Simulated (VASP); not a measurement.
## SnPPt: energy above the fitted minimum against volume, fitted and tested on a withheld row

System: SnPPt, 1 Pt, 1 Sn and 1 P in the cell, space group P-6m2. It takes the structure of a Materials Project entry for SrPPt (space group 187 there), with some of its atoms replaced by other elements, volume scaled by an estimate. From the study “SnPPt with LDA: from relaxation to properties”.

Method: Birch-Murnaghan fit, LDA; plane waves and PAW; invented cell (VASP 6.6.1). Spin-orbit coupling is left out, and with elements this heavy it would split and shift bands near the Fermi level. The k-sampling is coarse for a metal, so the Fermi level, pressures and the shape of the cell carry errors. With an odd electron count and no spin the cell is a metal by construction. All values are for a static lattice at zero temperature.

Results; the value marked ? is withheld:

```csv
volume (Å³/atom),energy above the fitted minimum (eV/atom)
18.654,?
19.051,0.01403
19.448,0.00355
19.845,0.00000
20.241,0.00266
20.638,0.01086
21.035,0.02402
```

**Question.** Fit the rows given and predict the energy above the fitted minimum at volume = 18.654 Å³/atom.

**Law.** Energy against volume follows the Birch–Murnaghan form, which is a polynomial in the Eulerian strain: third order, a cubic in t = (V/19.845)^(−2/3) − 1. In symbols, E = c0 + c1 t + c2 t² + c3 t³, with energy above the fitted minimum in eV/atom.

**Fit.** Least squares on 6 rows gives c0 = 5.5738e-6, c1 = 0.0240407, c2 = 17.398 and c3 = 5.39306.

```csv
volume (Å³/atom),t,computed,fit,computed − fit
19.051,0.027596,0.01403,0.014031,-0.000001
19.448,0.013563,0.00355,0.003546,0.000004
19.845,0,0.00000,0.000006,-0.000006
20.241,-0.013086,0.00266,0.002658,0.000002
20.638,-0.025783,0.01086,0.010859,0.000001
21.035,-0.03808,0.02402,0.024021,-0.000001
```

The slope vanishes at t = -6.91e-4, so the minimum lies at V = 19.845 × (1 + t)^(−3/2) = 19.87 Å³/atom. There B = V d²E/dV² = (4/9)(1 + t)² (d²E/dt²) / V = 124 GPa.

**Prediction.** At volume = 18.654 Å³/atom, t = 0.042124, so the law predicts 0.032293 eV/atom. The computed value is 0.03219 eV/atom, 0.000103 below the prediction. The row lies beyond the fitted rows, so this is an extrapolation. The miss is 33 times the rms residual of the fit, 0.000003.

Measured cost of this study's runs, whether or not they are used above (VASP, LDA, SnPPt, 3 atoms, cutoff 400 eV), all on 1 MPI rank of Intel Xeon Platinum 8488C (Sapphire Rapids), shared host:

| run | k-mesh | runs | wall time |
| --- | --- | --- | --- |
| cell relaxation | 6×6×5 | 1 | 83 s |
| cell relaxation | 7×7×5 | 1 | 43 s |
| SCF | 7×7×5 | 8 | 14 to 16 s each |
| SCF and bands | 7×7×5 | 1 | 81 s |
| SCF and DOS | 10×10×8 | 1 | 52 s |

[Lines on the potential files, build, host, timing and source positions are cut from VASP's logs without a mark.]

[Logs are printed without paths, hosts, clocks, repeated set-up lines and the standing remarks that a program may print on its own settings, such as how far it seeks lower states.]

[Hosts, paths, dates, database ids (printed as entryN), source tags and the programs' standing remarks are cut or masked in the printed files.]

[A measured line is paired with the nearest computed mode of its activity, which favours agreement.]

[In band tables of VASP the shares of atoms and orbitals are scaled to a sum of 1 inside the atoms' spheres.]
